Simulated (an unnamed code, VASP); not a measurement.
# HCl in two plane-wave programs

Wanted: the spread between two codes on one cell, functional and k mesh. The cell is taken from a series of runs on this material, whose earlier steps may have relaxed, scaled, displaced or heated it; both programs get it as it stands.

Method: plane waves, with VASP 6.6.1 beside it; PBEsol, in the unnamed code.

### Step 1. Starting point

The structure is tetragonal, space group I4mm (No. 107). The conventional cell has a = 3.915 Å, b = 3.915 Å, c = 5.300 Å, α = 90.00°, β = 90.00°, γ = 90.00°. H has 1 Cl at 1.30 Å nearest. Cl has 1 H at 1.30 Å nearest. Farther neighbours and most contacts between anions are not listed.

### Step 2. VASP: zone-centre phonons, PBEsol

Second derivatives magnify differences that forces hide, and they need a tight electronic threshold.

Lines of VASP's logs that name or quote its potential files are left out.

Contents of INCAR:

```
SYSTEM = HCl
PREC = Accurate
ENCUT = 500
EDIFF = 1E-08
NELM = 120
ISMEAR = 0
SIGMA = 0.01
LREAL = .FALSE.
ALGO = Normal
GGA = PS
NBANDS = 10
LORBIT = 11
LWAVE = .FALSE.
LCHARG = .FALSE.
ISIF = 2
IBRION = 8
LASPH = .TRUE.
GGA_COMPAT = .FALSE.
EFERMI = MIDGAP
KPAR = 2
```

Contents of POSCAR:

```
HCl
1.0
   -1.9575705851      1.9575529552      2.6499762445
    1.9575705851     -1.9575529552      2.6499762445
    1.9575705851      1.9575529552     -2.6499762445
H Cl
1 1
Direct
    0.7114147213      0.7114147213      0.0000000000
    0.9565852787      0.9565852787      0.0000000000
```

Contents of KPOINTS:

```
Automatic mesh
0
Gamma
8 8 8
0 0 0
```

Potentials, in the order of the species: H and Cl (PBE family, release 64).

Command:

```sh
> mpirun -np 2 vasp_std
```

Numbers of over 12 decimals in the logs are rounded to 6 here.

The log of the run:

```text
[banner, memory and clock lines left out]
running    2 mpi-ranks, on    1 nodes
 distrk:  each k-point on    1 cores,    2 groups
 distr:  one band on    1 cores,    1 groups

 POSCAR found type information on POSCAR H Cl
 POSCAR found :  2 types and       2 ions
|                                                                             |
|               ----> ADVICE to this user running VASP <----                  |
|                                                                             |
|     You enforced a specific xc type in the INCAR file but a different       |
|     [... a line on the potential file left out ...]
|     I HOPE YOU KNOW WHAT YOU ARE DOING!                                     |
|                                                                             |

|                                                                             |
|           W    W    AA    RRRRR   N    N  II  N    N   GGGG   !!!           |
|           W    W   A  A   R    R  NN   N  II  NN   N  G    G  !!!           |
|           W    W  A    A  R    R  N N  N  II  N N  N  G       !!!           |
|           W WW W  AAAAAA  RRRRR   N  N N  II  N  N N  G  GGG   !            |
|           WW  WW  A    A  R   R   N   NN  II  N   NN  G    G                |
|           W    W  A    A  R    R  N    N  II  N    N   GGGG   !!!           |
|                                                                             |
|     Inconsistent Bravais lattice types found for crystalline and            |
|     reciprocal lattice:                                                     |
|                                                                             |
|        Crystalline: base-centered monoclinic                                |
|        Reciprocal : face-centered orthorhombic                              |
|                    (instead of base-centered monoclinic)                    |
|                                                                             |
|     In most cases this is due to inaccuracies in the specification of       |
|     the crytalline lattice vectors.                                         |
|                                                                             |
|     Suggested SOLUTIONS:                                                    |
|      ) Refine the lattice parameters of your structure,                     |
|      ) and/or try changing SYMPREC.                                         |
|                                                                             |

 LDA part: xc-table for (Slater+PW92), standard interpolation
 POSCAR, INCAR and KPOINTS ok, starting setup
 FFT: planning ... GRIDC
 FFT: planning ... GRID_SOFT
 FFT: planning ... GRID
 WAVECAR not read
 entering main loop
       N       E                     dE             d eps       ncg     rms          rms(c)
DAV:   1     0.240595012635E+02    0.24060E+02   -0.32405E+03  3000   0.611E+02
DAV:   2    -0.485280078640E+01   -0.28912E+02   -0.27711E+02  3876   0.110E+02
DAV:   3    -0.633530199461E+01   -0.14825E+01   -0.14806E+01  3594   0.260E+01
DAV:   4    -0.634494202369E+01   -0.96400E-02   -0.96383E-02  3790   0.256E+00
DAV:   5    -0.634502961455E+01   -0.87591E-04   -0.87589E-04  3718   0.230E-01    0.741E+00
DAV:   6    -0.624018785655E+01    0.10484E+00   -0.17623E-01  3396   0.208E+00    0.428E+00
DAV:   7    -0.622396481042E+01    0.16223E-01   -0.10500E-01  3394   0.174E+00    0.981E-01
DAV:   8    -0.622469404236E+01   -0.72923E-03   -0.87379E-03  3382   0.577E-01    0.186E-01
DAV:   9    -0.622481924828E+01   -0.12521E-03   -0.40172E-04  3520   0.138E-01    0.601E-02
DAV:  10    -0.622488753719E+01   -0.68289E-04   -0.85734E-05  3418   0.556E-02    0.115E-02
DAV:  11    -0.622489327618E+01   -0.57390E-05   -0.66297E-06  3936   0.156E-02    0.136E-02
DAV:  12    -0.622489597042E+01   -0.26942E-05   -0.18441E-06  3328   0.876E-03    0.501E-03
DAV:  13    -0.622489686721E+01   -0.89679E-06   -0.94903E-07  3440   0.630E-03    0.107E-03
DAV:  14    -0.622489690480E+01   -0.37596E-07   -0.54973E-08  3562   0.157E-03    0.137E-03
DAV:  15    -0.622489689006E+01    0.14744E-07   -0.41052E-09  3432   0.360E-04    0.398E-04
DAV:  16    -0.622489688520E+01    0.48558E-08   -0.14803E-09  3128   0.250E-04
   1 F= -.62248969E+01 E0= -.62248969E+01  d E =0.000000E+00
 Linear response reoptimize wavefunctions to high precision
DAV:   1    -0.622489688615E+01   -0.94468E-09   -0.43899E-11  2138   0.542E-05
DAV:   2    -0.622489688614E+01    0.89813E-11   -0.20861E-12  1710   0.153E-05
 Linear response DOF=           6
 Linear response progress:
  Degree of freedom:   1/  6
       N       E                     dE             d eps       ncg     rms          rms(c)
RMM:   1    -0.140785466008E-01   -0.14079E-01    0.70143E-04 11138   0.820E-01
RMM:   2    -0.138231410023E-01    0.25541E-03   -0.65036E-04  8143   0.191E-01    0.122E-01
RMM:   3    -0.138151240302E-01    0.80170E-05   -0.30303E-05  8995   0.379E-02    0.719E-02
RMM:   4    -0.139214950879E-01   -0.10637E-03   -0.31179E-05  8629   0.389E-02    0.542E-03
RMM:   5    -0.139030581865E-01    0.18437E-04   -0.12525E-06  8825   0.809E-03    0.185E-03
RMM:   6    -0.138927945923E-01    0.10264E-04   -0.14759E-07  9012   0.289E-03    0.605E-04
RMM:   7    -0.138892871150E-01    0.35075E-05   -0.36691E-08  9023   0.130E-03    0.147E-04
[...]
RMM:   3    -0.138151168984E-01    0.80329E-05   -0.30310E-05  5163   0.379E-02    0.719E-02
RMM:   4    -0.139215016913E-01   -0.10638E-03   -0.31179E-05  4953   0.389E-02    0.542E-03
RMM:   5    -0.139030549075E-01    0.18447E-04   -0.12642E-06  5062   0.809E-03    0.185E-03
RMM:   6    -0.138928010582E-01    0.10254E-04   -0.15020E-07  5179   0.289E-03    0.606E-04
RMM:   7    -0.138892861804E-01    0.35149E-05   -0.37757E-08  5170   0.130E-03    0.147E-04
RMM:   8    -0.138890144755E-01    0.27170E-06   -0.25025E-09  5522   0.312E-04    0.646E-05
RMM:   9    -0.138892110878E-01   -0.19661E-06   -0.44860E-10  5499   0.124E-04    0.128E-05
RMM:  10    -0.138892695699E-01   -0.58482E-07   -0.28987E-11  5588   0.358E-05    0.284E-06
RMM:  11    -0.138892884569E-01   -0.18887E-07    0.59642E-11  5933   0.855E-06    0.999E-07
RMM:  12    -0.138892894535E-01   -0.99663E-09   -0.17060E-10  5237   0.500E-06    0.166E-07
 first order change of Fermi-energy   0.13121E-03
 force on displaced ion       1 direction 2 :   0.000  -0.203   0.001
 Linear response progress:
  Degree of freedom:   3/  6
       N       E                     dE             d eps       ncg     rms          rms(c)
RMM:   1    -0.153984840697E-01   -0.15398E-01    0.25863E-02  6876   0.843E-01
RMM:   2    -0.156238897756E-01   -0.22541E-03   -0.36779E-04  4846   0.140E-01    0.287E-01
RMM:   3    -0.154228118366E-01    0.20108E-03   -0.33565E-04  4992   0.100E-01    0.169E-01
RMM:   4    -0.155917773103E-01   -0.16897E-03   -0.21541E-04  4901   0.864E-02    0.410E-02
RMM:   5    -0.155920895164E-01   -0.31221E-06   -0.11506E-05  5032   0.223E-02    0.330E-03
RMM:   6    -0.155871556043E-01    0.49339E-05   -0.40189E-07  5308   0.438E-03    0.126E-03
RMM:   7    -0.155757494189E-01    0.11406E-04   -0.12570E-07  4684   0.242E-03    0.346E-04
RMM:   8    -0.155749496893E-01    0.79973E-06   -0.10514E-08  5316   0.700E-04    0.171E-04
RMM:   9    -0.155748849228E-01    0.64767E-07   -0.12170E-09  5302   0.209E-04    0.310E-05
RMM:  10    -0.155748544708E-01    0.30452E-07   -0.25666E-10  5394   0.725E-05    0.173E-05
RMM:  11    -0.155748919606E-01   -0.37490E-07   -0.19046E-10  5332   0.272E-05    0.475E-06
RMM:  12    -0.155749079196E-01   -0.15959E-07   -0.15275E-10  5497   0.132E-05    0.183E-06
RMM:  13    -0.155749099831E-01   -0.20635E-08    0.62005E-10  5377   0.821E-06    0.729E-07
 first order change of Fermi-energy   0.19730E+01
 force on displaced ion       1 direction 3 :  -0.000  -0.000 -27.483
 Linear response progress:
  Degree of freedom:   4/  6
       N       E                     dE             d eps       ncg     rms          rms(c)
RMM:   1    -0.191388802819E+00   -0.19139E+00   -0.16340E-02 10993   0.275E+00
RMM:   2    -0.189836022425E+00    0.15528E-02   -0.17761E-03  7943   0.312E-01    0.121E-01
RMM:   3    -0.189797823374E+00    0.38199E-04   -0.69984E-05  8646   0.621E-02    0.732E-02
RMM:   4    -0.189968320749E+00   -0.17050E-03   -0.50463E-05  9043   0.481E-02    0.945E-03
RMM:   6    -0.190014160684E+00   -0.13591E-04   -0.19713E-07  9072   0.309E-03    0.505E-04
RMM:   7    -0.190009608107E+00    0.45526E-05   -0.19627E-08  8804   0.904E-04    0.907E-05
RMM:   8    -0.190010403368E+00   -0.79526E-06   -0.61427E-09  9425   0.278E-04    0.547E-05
RMM:   9    -0.190011160801E+00   -0.75743E-06   -0.55003E-09  8920   0.132E-04    0.163E-05
RMM:  10    -0.190011025339E+00    0.13546E-06   -0.68459E-09  9744   0.609E-05    0.400E-06
RMM:  11    -0.190011055974E+00   -0.30635E-07   -0.29224E-08  9713   0.421E-05    0.201E-06
RMM:  12    -0.190011058330E+00   -0.23563E-08   -0.15200E-08  9216   0.363E-05    0.498E-07
 first order change of Fermi-energy   0.32972E-04
 force on displaced ion       2 direction 1 :  -0.193   0.000   0.000
 Linear response progress:
  Degree of freedom:   5/  6
       N       E                     dE             d eps       ncg     rms          rms(c)
RMM:   1    -0.191388526520E+00   -0.19139E+00   -0.16341E-02  6311   0.275E+00
RMM:   2    -0.189835718365E+00    0.15528E-02   -0.17756E-03  4592   0.312E-01    0.121E-01
RMM:   3    -0.189797530478E+00    0.38188E-04   -0.69973E-05  4983   0.621E-02    0.732E-02
RMM:   4    -0.189968026359E+00   -0.17050E-03   -0.50472E-05  5194   0.481E-02    0.945E-03
RMM:   6    -0.190013866414E+00   -0.13596E-04   -0.19547E-07  5208   0.308E-03    0.505E-04
RMM:   7    -0.190009314087E+00    0.45523E-05   -0.18750E-08  5039   0.899E-04    0.907E-05
RMM:   8    -0.190010109249E+00   -0.79516E-06   -0.49217E-09  5408   0.272E-04    0.548E-05
RMM:   9    -0.190010866953E+00   -0.75770E-06   -0.38725E-09  5123   0.126E-04    0.164E-05
RMM:  10    -0.190010731397E+00    0.13556E-06   -0.84639E-09  5584   0.551E-05    0.397E-06
RMM:  11    -0.190010763278E+00   -0.31882E-07    0.76405E-08  5548   0.361E-05    0.200E-06
RMM:  12    -0.190010765755E+00   -0.24772E-08    0.12069E-07  5318   0.304E-05    0.468E-07
RMM:  13    -0.190010762542E+00    0.32131E-08    0.13787E-07  4412   0.292E-05    0.761E-08
 first order change of Fermi-energy  -0.69697E-04
 force on displaced ion       2 direction 2 :  -0.000  -0.193   0.000
 Linear response progress:
  Degree of freedom:   6/  6
       N       E                     dE             d eps       ncg     rms          rms(c)
RMM:   1    -0.189689332995E+00   -0.18969E+00    0.82611E-02  5960   0.300E+00
RMM:   2    -0.190825077625E+00   -0.11357E-02   -0.22844E-03  4565   0.372E-01    0.376E-01
RMM:   3    -0.191336675683E+00   -0.51160E-03   -0.41676E-04  4643   0.116E-01    0.171E-01
RMM:   4    -0.191855102805E+00   -0.51843E-03   -0.19112E-04  5068   0.744E-02    0.382E-02
RMM:   5    -0.191662740138E+00    0.19236E-03   -0.12507E-05  5160   0.225E-02    0.117E-02
RMM:   6    -0.191670204711E+00   -0.74646E-05   -0.32166E-07  5255   0.380E-03    0.522E-03
RMM:   7    -0.191663469173E+00    0.67355E-05   -0.59197E-08  5169   0.189E-03    0.773E-04
RMM:   8    -0.191669086958E+00   -0.56178E-05   -0.16049E-08  5085   0.779E-04    0.307E-04
RMM:   9    -0.191668515126E+00    0.57183E-06   -0.35531E-09  5006   0.286E-04    0.432E-05
RMM:  10    -0.191668141329E+00    0.37380E-06   -0.24573E-09  5466   0.910E-05    0.152E-05
RMM:  11    -0.191668264835E+00   -0.12351E-06   -0.16083E-09  5212   0.466E-05    0.346E-06
RMM:  12    -0.191668255593E+00    0.92420E-08    0.82789E-09  5629   0.281E-05    0.137E-06
 first order change of Fermi-energy  -0.19732E+01
 force on displaced ion       2 direction 3 :  -0.000  -0.001 -27.478
 Linear response finished
```

Hardware: 2 MPI ranks of Intel Xeon Platinum 8259CL at 2.50GHz (Skylake/Cascade Lake), shared host.

Parts of OUTCAR (step 2):

```text
ion  position               nearest neighbor table
   1  0.711  0.711  0.000-   2 1.30
   2  0.957  0.957  0.000-   1 1.30

  LATTYP: Found a base centered monoclinic cell.
 ALAT       =     6.5891995474
 B/A-ratio  =     0.5941755356
 C/A-ratio  =     0.5941701844
 COS(beta)  =    -0.5941701844

 Subroutine GETGRP returns: Found  2 space group operations
 (whereof  2 operations were pure point group operations)

The static configuration has the point symmetry C_1h.

 Found    150 irreducible k-points:

   k-points           NKPTS =    150   k-points in BZ     NKDIM =    150   number of bands    NBANDS=     10

   dimension x,y,z NGX =    28 NGY =   28 NGZ =   28
   dimension x,y,z NGXF=    56 NGYF=   56 NGZF=   56

   ENCUT  =  500.0 eV  36.75 Ry    6.06 a.u.   6.99  6.99  6.99*2*pi/ulx,y,z

   NELECT =       8.0000    total number of electrons

 k-points in reciprocal lattice and weights: Automatic mesh
   0.00000000  0.00000000  0.00000000       0.002
   0.12500000  0.00000000  0.00000000       0.004
   0.00000000 -0.12500000  0.12500000       0.004
   0.25000000  0.00000000  0.00000000       0.004
   0.00000000 -0.25000000  0.25000000       0.004
   0.37500000  0.00000000  0.00000000       0.004
   0.00000000 -0.37500000  0.37500000       0.004
   0.50000000  0.00000000  0.00000000       0.002
   0.00000000  0.50000000  0.50000000       0.002
[...]
-0.37500000 -0.37500000  0.37500000       0.004
   0.50000000  0.50000000  0.50000000       0.002

 average (electrostatic) potential at core
       1 -38.9578       2 -96.2696

  Total       -0.0269263     -0.0269062     -0.1517412      0.0000000      0.0000014      0.0000000
  in kB       -1.0620745     -1.0612793     -5.9852352      0.0000000      0.0000567      0.0000000
  external PRESSURE =      -2.7028630 kB  Pullay stress =       0.0000000 kB

  energy-cutoff  :      500.00
  volume of cell :       40.62
      direct lattice vectors                 reciprocal lattice vectors
    -1.957570585  1.957552955  2.649976244     0.000000000  0.255420932  0.188680937
     1.957570585 -1.957552955  2.649976244     0.255418632  0.000000000  0.188680937
     1.957570585  1.957552955 -2.649976244     0.255418632  0.255420932  0.000000000

 POSITION                                       TOTAL-FORCE (eV/Angst)
 -----------------------------------------------------------------------------------
      0.00000      0.00000      3.77046        -0.000000      0.000000      0.097462
      0.00000      0.00000      5.06986         0.000000     -0.000000     -0.097462
 -----------------------------------------------------------------------------------
    total drift:                               -0.000002     -0.000000      0.000195

 Eigenvectors and eigenvalues of the dynamical matrix
 ----------------------------------------------------

   1 f  =   83.104377 THz   522.160199 2PiTHz 2772.063623 cm-1   343.691931 meV
             X         Y         Z           dx          dy          dz
      0.000000  0.000000  3.770464     0.000000   -0.000008    0.986191
      0.000000  0.000000  5.069857    -0.000000    0.000000   -0.165612

   2 f  =    7.131434 THz    44.808119 2PiTHz  237.879022 cm-1    29.493227 meV
             X         Y         Z           dx          dy          dz
      0.000000  0.000000  3.770464    -0.000000    0.986806   -0.000022
      0.000000  0.000000  5.069857     0.000000   -0.161909   -0.000183

   3 f  =    7.130207 THz    44.800414 2PiTHz  237.838113 cm-1    29.488155 meV
             X         Y         Z           dx          dy          dz
      0.000000  0.000000  3.770464    -0.986791   -0.000000    0.000000
      0.000000  0.000000  5.069857     0.162001    0.000000    0.000000

   4 f/i=    0.001332 THz     0.008368 2PiTHz    0.044422 cm-1     0.005508 meV
             X         Y         Z           dx          dy          dz
      0.000000  0.000000  3.770464    -0.000000    0.008136    0.165412
      0.000000  0.000000  5.069857    -0.000000    0.048453    0.985000

   5 f/i=    0.026215 THz     0.164715 2PiTHz    0.874446 cm-1     0.108417 meV
             X         Y         Z           dx          dy          dz
      0.000000  0.000000  3.770464     0.162001   -0.000000    0.000000
      0.000000  0.000000  5.069857     0.986791   -0.000000    0.000000

   6 f/i=    0.026913 THz     0.169100 2PiTHz    0.897725 cm-1     0.111304 meV
             X         Y         Z           dx          dy          dz
      0.000000  0.000000  3.770464    -0.000000   -0.161705    0.008135
      0.000000  0.000000  5.069857    -0.000000   -0.985615    0.048453

 ELASTIC MODULI CONTR FROM IONIC RELAXATION (kBar)
 Direction    XX          YY          ZZ          XY          YZ          ZX
 --------------------------------------------------------------------------------
 XX          -0.3476     -0.3476    -25.2776      0.0000     -0.0291     -0.0000
 YY          -0.3476     -0.3483    -25.2679      0.0000     -0.1718     -0.0000
 ZZ         -25.2776    -25.2679  -1838.1289     -0.0000     -0.2438      0.0000
 XY           0.0000      0.0000     -0.0000     -0.0901      0.0000      2.7905
 YZ          -0.0291     -0.1718     -0.2438      0.0000    -30.5669     -0.0000
 ZX          -0.0000     -0.0000      0.0000      2.7905     -0.0000    -86.3875
 --------------------------------------------------------------------------------
```

[end of part 1 of 2]

[Lines on the potential files, build, host, timing and source positions are cut from VASP's logs without a mark.]

[Logs are printed without paths, hosts, clocks, repeated set-up lines and the standing remarks that a program may print on its own settings, such as how far it seeks lower states.]

[Hosts, paths, dates, database ids (printed as entryN), source tags and the programs' standing remarks are cut or masked in the printed files.]

[VASP runs that did not converge can be left out without a line of their own.]
